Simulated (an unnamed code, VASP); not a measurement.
# Ti4HS8Cl: VASP beside the unnamed code

Wanted: the spread between two codes on one cell, functional and k mesh. The structure shown is the end of the VASP relaxation below.

Main program and level: unnamed code; plane waves, with VASP 6.6.1 beside it; single point at revPBE with D3(BJ).

### Step 1. Starting point

The cell holds 14 atoms: 8 S, 4 Ti, 1 Cl and 1 H. Cell: a = 6.824 Å, b = 6.824 Å, c = 22.060 Å, α = 90.0°, β = 90.0°, γ = 120.0°. It derives from TiS2. HCl (tilted) over a hollow site of the (0 0 1) slab of TiS2, cut from the database cell (so at first; earlier steps may have moved the atoms). Vacuum lies along c.

As a file:

```
S Ti Cl H
1.0
     6.82400    0.00000    0.00000
    -3.41200    5.90976    0.00000
     0.00000    0.00000   22.05990
S Ti Cl H
8 4 1 1
Direct
  0.33333 0.16667 0.36673
  0.33333 0.66667 0.36673
  0.83333 0.16667 0.36673
  0.83333 0.66667 0.36673
  0.17012 0.33759 0.49604
  0.16216 0.83203 0.49589
  0.66675 0.32873 0.49546
  0.66623 0.83322 0.49491
  0.99980 0.98387 0.43111
  0.99904 0.49978 0.43149
  0.51531 0.01437 0.43058
  0.48424 0.49989 0.43117
  0.78964 0.60548 0.63665
  0.94867 0.79324 0.65854
```

### Step 2. VASP: relaxation, revPBE with D3(BJ)

This run makes the geometry at which the two programs are then compared.

Lines of VASP's logs that name or quote its potential files are left out.

Input file INCAR:

```
SYSTEM = Ti4HS8Cl
PREC = Normal
ENCUT = 300
EDIFF = 1E-05
NELM = 120
ISMEAR = 0
SIGMA = 0.05
LREAL = Auto
ALGO = Fast
GGA = RE
IVDW = 12
LORBIT = 11
LWAVE = .FALSE.
LCHARG = .FALSE.
NCORE = 4
IBRION = 2
NSW = 60
ISIF = 2
EDIFFG = -0.03
POTIM = 0.4
IDIPOL = 3
LDIPOL = .TRUE.
DIPOL = 0.5 0.5 0.456
ISYM = 0
```

Input file POSCAR:

```
Ti4HS8Cl
1.0
    6.8240011452      0.0000000000      0.0000000000
   -3.4120005726      5.9097583472      0.0000000000
    0.0000000000      0.0000000000     22.0599000000
S Ti Cl H
8 4 1 1
Selective dynamics
Direct
    0.3333333300      0.1666666700      0.3667287700  F F F
    0.3333333300      0.6666666700      0.3667287700  F F F
    0.8333333300      0.1666666700      0.3667287700  F F F
    0.8333333300      0.6666666700      0.3667287700  F F F
    0.1666666700      0.3333333300      0.4958091400  T T T
    0.1666666700      0.8333333300      0.4958091400  T T T
    0.6666666700      0.3333333300      0.4958091400  T T T
    0.6666666700      0.8333333300      0.4958091400  T T T
    0.0000000000      0.0000000000      0.4312689500  T T T
    0.0000000000      0.5000000000      0.4312689500  T T T
    0.5000000000      0.0000000000      0.4312689500  T T T
    0.5000000000      0.5000000000      0.4312689500  T T T
    0.8333333300      0.6666666700      0.5783117800  T T T
    0.8955947600      0.7272418600      0.6332712300  T T T
```

Input file KPOINTS:

```
Automatic mesh
0
Gamma
3 3 1
0 0 0
```

The projector-augmented-wave data sets are S, Ti, Cl and H (PBE family, release 64).

Run with:

```
$ mpirun -np 4 vasp_std
```

Numbers of over 12 decimals in the logs are rounded to 6 here.

Output:

```text
[banner, memory and clock lines left out]
running    4 mpi-ranks, on    1 nodes
 distrk:  each k-point on    4 cores,    1 groups
 distr:  one band on    4 cores,    1 groups

 POSCAR found type information on POSCAR S TiClH
 POSCAR found :  4 types and      14 ions
|                                                                             |
|               ----> ADVICE to this user running VASP <----                  |
|                                                                             |
|     You enforced a specific xc type in the INCAR file but a different       |
|     [... a line on the potential file left out ...]
|     I HOPE YOU KNOW WHAT YOU ARE DOING!                                     |
|                                                                             |

 LDA part: xc-table for (Slater+PW92), standard interpolation
 POSCAR, INCAR and KPOINTS ok, starting setup
 FFT: planning ... GRIDC
 FFT: planning ... GRID_SOFT
 FFT: planning ... GRID
 WAVECAR not read
 entering main loop
       N       E                     dE             d eps       ncg     rms          rms(c)
DAV:   1     0.546275882661E+03    0.54628E+03   -0.18216E+04   448   0.789E+02
DAV:   2     0.225097996214E+02   -0.52377E+03   -0.51592E+03   636   0.231E+02
DAV:   3    -0.905658591367E+02   -0.11308E+03   -0.11065E+03   544   0.112E+02
DAV:   4    -0.957930661560E+02   -0.52272E+01   -0.52128E+01   500   0.297E+01
DAV:   5    -0.959725948908E+02   -0.17953E+00   -0.17945E+00   656   0.567E+00    0.377E+01
RMM:   6    -0.828658596087E+02    0.13107E+02   -0.12298E+02   482   0.448E+01    0.145E+01
RMM:   7    -0.807466006249E+02    0.21193E+01   -0.30729E+01   440   0.303E+01    0.169E+01
RMM:   8    -0.799376056765E+02    0.80899E+00   -0.12725E+01   447   0.176E+01    0.604E+00
RMM:   9    -0.799568605588E+02   -0.19255E-01   -0.26872E+00   491   0.617E+00    0.171E+00
RMM:  10    -0.799030618742E+02    0.53799E-01   -0.47788E-01   464   0.251E+00    0.150E+00
RMM:  11    -0.798817603267E+02    0.21302E-01   -0.22392E-01   466   0.229E+00    0.757E-01
RMM:  12    -0.798774243886E+02    0.43359E-02   -0.78770E-02   459   0.123E+00    0.569E-01
RMM:  13    -0.798776409763E+02   -0.21659E-03   -0.23733E-02   503   0.570E-01    0.435E-01
RMM:  14    -0.798775372293E+02    0.10375E-03   -0.42157E-03   449   0.273E-01    0.357E-01
[...]
RMM:  21    -0.798774352988E+02   -0.20650E-03   -0.12178E-04   404   0.579E-02    0.165E-02
RMM:  22    -0.798776163677E+02   -0.18107E-03   -0.44568E-05   343   0.250E-02    0.152E-02
RMM:  23    -0.798776638549E+02   -0.47487E-04   -0.13367E-05   264   0.169E-02    0.787E-03
RMM:  24    -0.798778002926E+02   -0.13644E-03   -0.20413E-05   265   0.137E-02    0.929E-03
RMM:  25    -0.798778902891E+02   -0.89996E-04   -0.11304E-05   261   0.149E-02    0.292E-03
RMM:  26    -0.798779136960E+02   -0.23407E-04   -0.36752E-06   239   0.795E-03    0.370E-03
RMM:  27    -0.798779249191E+02   -0.11223E-04   -0.10265E-06   174   0.447E-03    0.247E-03
RMM:  28    -0.798779315348E+02   -0.66156E-05   -0.75413E-07   164   0.413E-03
   1 F= -.87092878E+02 E0= -.87086548E+02  d E =-.870929E+02
[...]
2 F= -.87405888E+02 E0= -.87400238E+02  d E =-.313010E+00
[...]
3 F= -.87422001E+02 E0= -.87416890E+02  d E =-.329123E+00
[...]
4 F= -.87591206E+02 E0= -.87587081E+02  d E =-.169205E+00
[...]
5 F= -.87774191E+02 E0= -.87771583E+02  d E =-.352190E+00
[...]
6 F= -.87830847E+02 E0= -.87828198E+02  d E =-.566558E-01
 ZBRENT: can't locate minimum, use default step
 trial-energy change:   -0.056656  1 .order   -0.056617   -0.060364   -0.052870
 step:   1.3801(harm=  2.7791)  dis= 0.10302  next Energy=   -88.017305 (dE=-0.243E+00)
 bond charge predicted
       N       E                     dE             d eps       ncg     rms          rms(c)
DAV:   1    -0.807233587447E+02   -0.86388E-01   -0.16042E+01   440   0.128E+01    0.248E+00
RMM:   2    -0.807727006111E+02   -0.49342E-01   -0.73064E-01   449   0.354E+00    0.893E-01
RMM:   3    -0.807862367214E+02   -0.13536E-01   -0.17714E-01   481   0.186E+00    0.107E+00
RMM:   4    -0.807863558217E+02   -0.11910E-03   -0.31383E-02   460   0.888E-01    0.938E-01
RMM:   5    -0.807841190675E+02    0.22368E-02   -0.20669E-02   459   0.611E-01    0.240E-01
RMM:   6    -0.807854304749E+02   -0.13114E-02   -0.10196E-02   477   0.379E-01    0.317E-01
RMM:   7    -0.807849844635E+02    0.44601E-03   -0.13549E-03   443   0.207E-01    0.278E-01
RMM:   8    -0.807843171366E+02    0.66733E-03   -0.21876E-03   476   0.146E-01    0.132E-01
RMM:   9    -0.807843241162E+02   -0.69797E-05   -0.12439E-03   492   0.110E-01    0.337E-02
RMM:  10    -0.807843606799E+02   -0.36564E-04   -0.17631E-04   431   0.665E-02    0.202E-02
RMM:  11    -0.807843713031E+02   -0.10623E-04   -0.43913E-05   344   0.347E-02    0.105E-02
RMM:  12    -0.807843805397E+02   -0.92366E-05   -0.14759E-05   261   0.191E-02
   7 F= -.87956960E+02 E0= -.87954270E+02  d E =-.182768E+00
 curvature:  -1.64 expect dE=-0.112E+00 dE for cont linesearch -0.449E-01
 ZBRENT: increasing intervall
 opt :   3.4502  next Energy=   -88.020176 (dE=-0.246E+00)
 bond charge predicted
       N       E                     dE             d eps       ncg     rms          rms(c)
DAV:   1    -0.806235988540E+02    0.16077E+00   -0.64652E+01   440   0.256E+01    0.672E+00
RMM:   2    -0.808440999478E+02   -0.22050E+00   -0.31556E+00   449   0.698E+00    0.178E+00
RMM:   3    -0.809125173163E+02   -0.68417E-01   -0.81574E-01   495   0.361E+00    0.298E+00
RMM:   4    -0.809082735597E+02    0.42438E-02   -0.93837E-02   453   0.157E+00    0.234E+00
[... the rest is left out ...]
```

From OUTCAR (step 2):

```text
ion  position               nearest neighbor table
   1  0.333  0.167  0.367-   9 2.43  12 2.43  11 2.43
   2  0.333  0.667  0.367-  10 2.43  11 2.43  12 2.43
   3  0.833  0.167  0.367-  11 2.43  10 2.43   9 2.43
   4  0.833  0.667  0.367-  12 2.43   9 2.43  10 2.43
   5  0.167  0.333  0.496-  12 2.43   9 2.43  10 2.43
   6  0.167  0.833  0.496-  11 2.43  10 2.43   9 2.43  13 2.68
   7  0.667  0.333  0.496-  10 2.43  11 2.43  12 2.43  13 2.68
   8  0.667  0.833  0.496-   9 2.43  12 2.43  11 2.43  13 2.68
   9  0.000  0.000  0.431-   1 2.43   4 2.43   3 2.43   8 2.43   5 2.43   6 2.43
  10  0.000  0.500  0.431-   2 2.43   3 2.43   4 2.43   7 2.43   6 2.43   5 2.43
  11  0.500  0.000  0.431-   3 2.43   2 2.43   1 2.43   6 2.43   7 2.43   8 2.43
  12  0.500  0.500  0.431-   4 2.43   1 2.43   2 2.43   5 2.43   8 2.43   7 2.43
  13  0.833  0.667  0.578-  14 1.28   8 2.68   6 2.68   7 2.68
  14  0.896  0.727  0.633-  13 1.28

 Found      5 irreducible k-points:

   k-points           NKPTS =      5   k-points in BZ     NKDIM =      5   number of bands    NBANDS=     44

   dimension x,y,z NGX =    30 NGY =   30 NGZ =   96
   dimension x,y,z NGXF=    60 NGYF=   60 NGZF=  192

   ENCUT  =  300.0 eV  22.05 Ry    4.70 a.u.   9.64  9.64 31.15*2*pi/ulx,y,z

   NELECT =      72.0000    total number of electrons

 k-points in reciprocal lattice and weights: Automatic mesh
   0.00000000  0.00000000  0.00000000       0.111
   0.33333333 -0.00000000  0.00000000       0.222
   0.00000000  0.33333333  0.00000000       0.222
  -0.33333333  0.33333333  0.00000000       0.222
   0.33333333  0.33333333  0.00000000       0.222

 Edisp (eV)   -6.90823

 dipolmoment           0.000000      0.000000     -0.087818 electrons x Angstroem

 average (electrostatic) potential at core
       1 -94.0562       2 -94.0873       3 -94.0926       4 -94.1014       5 -94.0938
       6 -94.0967       7 -94.0998       8 -94.0766       9 -33.6096      10 -33.6903
      11 -33.6008      12 -33.6068      13 -98.5989      14 -42.2140

 E-fermi :  -2.9533

 k-point     1 :       0.0000    0.0000    0.0000
  band No.  band energies     occupation
    ...
     32      -4.2808      2.00000
     33      -4.2502      2.00000
     34      -4.2003      2.00000
     35      -3.1114      1.99999
     36      -3.0973      1.99995
     37      -2.8107      0.00005
     38      -2.5703      0.00000
     39      -2.5537      0.00000
     40      -2.4144      0.00000
     41      -2.4102      0.00000
    ...

 k-point     2 :       0.3333   -0.0000    0.0000
  band No.  band energies     occupation
    ...
     32      -4.6429      2.00000
     33      -4.3032      2.00000
     34      -4.2388      2.00000
     35      -3.8030      2.00000
     36      -3.7646      2.00000
     37      -2.6366      0.00000
     38      -2.3120      0.00000
     39      -2.1548      0.00000
     40      -2.0709      0.00000
     41      -1.6789      0.00000
    ...

 k-point     3 :       0.0000    0.3333    0.0000
  band No.  band energies     occupation
    ...
     32      -4.6357      2.00000
     33      -4.3076      2.00000
     34      -4.2412      2.00000
     35      -3.8032      2.00000
     36      -3.7670      2.00000
     37      -2.6334      0.00000
     38      -2.3101      0.00000
     39      -2.1529      0.00000
     40      -2.0685      0.00000
     41      -1.6762      0.00000
    ...

 Edisp (eV)   -6.90795

  Total      -5.45401    -5.27104    -0.65758    -0.00765     0.16393     0.02974
  in kB      -9.82231    -9.49280    -1.18426    -0.01378     0.29523     0.05356
  external pressure =       -6.83 kB  Pullay stress =        0.00 kB

  energy-cutoff  :      300.00
  volume of cell :      889.64
      direct lattice vectors                 reciprocal lattice vectors
     6.824001145  0.000000000  0.000000000     0.146541593  0.084605828  0.000000000
    -3.412000573  5.909758347  0.000000000     0.000000000  0.169211657  0.000000000
     0.000000000  0.000000000 22.059900000     0.000000000  0.000000000  0.045331121

 POSITION                                       TOTAL-FORCE (eV/Angst)
 -----------------------------------------------------------------------------------
      1.70600      0.98496      8.09000        -0.030918     -0.000064      0.071242
     -0.00000      3.93984      8.09000         0.023040     -0.203964     -0.025805
      5.11800      0.98496      8.09000        -0.132220      0.070651     -0.038728
      3.41200      3.93984      8.09000         0.137065      0.101967     -0.008260
      0.00905      1.99507     10.94262        -0.008690     -0.007101      0.004524
     -1.73228      4.91707     10.93919        -0.007226      0.003149      0.003685
      3.42832      1.94269     10.92981         0.005024     -0.003894     -0.007061
      1.70345      4.92412     10.91762         0.006651      0.011099     -0.000794
      3.46564      5.81446      9.51024        -0.006308      0.007601      0.005026
      5.11216      2.95361      9.51872         0.010586     -0.002864     -0.005596
      3.46744      0.08490      9.49851        -0.002920      0.001982      0.005284
      1.59884      2.95422      9.51147        -0.001047     -0.000039     -0.004304
      3.32261      3.57825     14.04452         0.009997      0.011998      0.006295
      3.76721      4.68788     14.52742        -0.003036      0.009480     -0.005508
 -----------------------------------------------------------------------------------
    total drift:                               -0.002455     -0.001894     -0.029752

  FREE ENERGIE OF THE ION-ELECTRON SYSTEM (eV)
  ---------------------------------------------------
  free  energy   TOTEN  =       -88.4393150089 eV

  energy  without entropy=      -88.4393131658  energy(sigma->0) =      -88.43931409

 reached required accuracy - stopping structural energy minimisation

 vacuum level on the upper side and lower side of the slab         2.227         2.582

 total charge
# of ion       s       p       d       tot
------------------------------------------
    1        1.359   2.381   0.000   3.740
    2        1.360   2.382   0.000   3.741
    3        1.360   2.382   0.000   3.742
    4        1.360   2.381   0.000   3.741
    5        1.360   2.381   0.000   3.741
    6        1.360   2.381   0.000   3.741
    7        1.361   2.384   0.000   3.744
    8        1.360   2.383   0.000   3.742
    9        0.453   0.782   2.421   3.655
   10        0.447   0.788   2.398   3.634
   11        0.454   0.787   2.424   3.665
   12        0.453   0.783   2.421   3.657
   13        1.603   3.564   0.000   5.167
   14        0.550   0.046   0.000   0.596
--------------------------------------------------
tot         14.838  25.804   9.663  50.306

[... 2 further parts left out ...]
```

CONTCAR:

```
Ti4HS8Cl
   1.00000000000000
     6.8240011451999996    0.0000000000000000    0.0000000000000000
    -3.4120005725999998    5.9097583472000004    0.0000000000000000
     0.0000000000000000    0.0000000000000000   22.0598999999999990
  S               Ti              Cl              H
     8     4     1     1
Selective dynamics
Direct
     0.3333333300000021    0.1666666699999979    0.3667287700000017   F   F   F
     0.3333333300000021    0.6666666699999979    0.3667287700000017   F   F   F
     0.8333333300000021    0.1666666699999979    0.3667287700000017   F   F   F
     0.8333333300000021    0.6666666699999979    0.3667287700000017   F   F   F
     0.1701205659957602    0.3375889830826022    0.4960413802570463   T   T   T
     0.1621614986951397    0.8320263566800891    0.4958858590715569   T   T   T
     0.6667538541839190    0.3287253892646014    0.4954606061320808   T   T   T
     0.6662349126536986    0.8332185422470285    0.4949079837124823   T   T   T
     0.9997969894591738    0.9838742324085900    0.4311099497082462   T   T   T
     0.9990358399810551    0.4997845910216124    0.4314940485418423   T   T   T
     0.5153071992289332    0.0143667907894383    0.4305782783457457   T   T   T
     0.4842397628880605    0.4998878364034341    0.4311654628451650   T   T   T
     0.7896414163692095    0.6054814600790644    0.6366539073489578   T   T   T
     0.9486741070182689    0.7932435853000287    0.6585442788294351   T   T   T
```

This run has no spin polarisation, so a moment on Ti, if there is one, isn't seen. The data set Ti keeps the semicore shell frozen, which is cheaper and a little less accurate.

(Continued in part 2 of 2.)

[Lines on the potential files, build, host, timing and source positions are cut from VASP's logs without a mark.]

[Logs are printed without paths, hosts, clocks, repeated set-up lines and the standing remarks that a program may print on its own settings, such as how far it seeks lower states.]

[Hosts, paths, dates, database ids (printed as entryN), source tags and the programs' standing remarks are cut or masked in the printed files.]
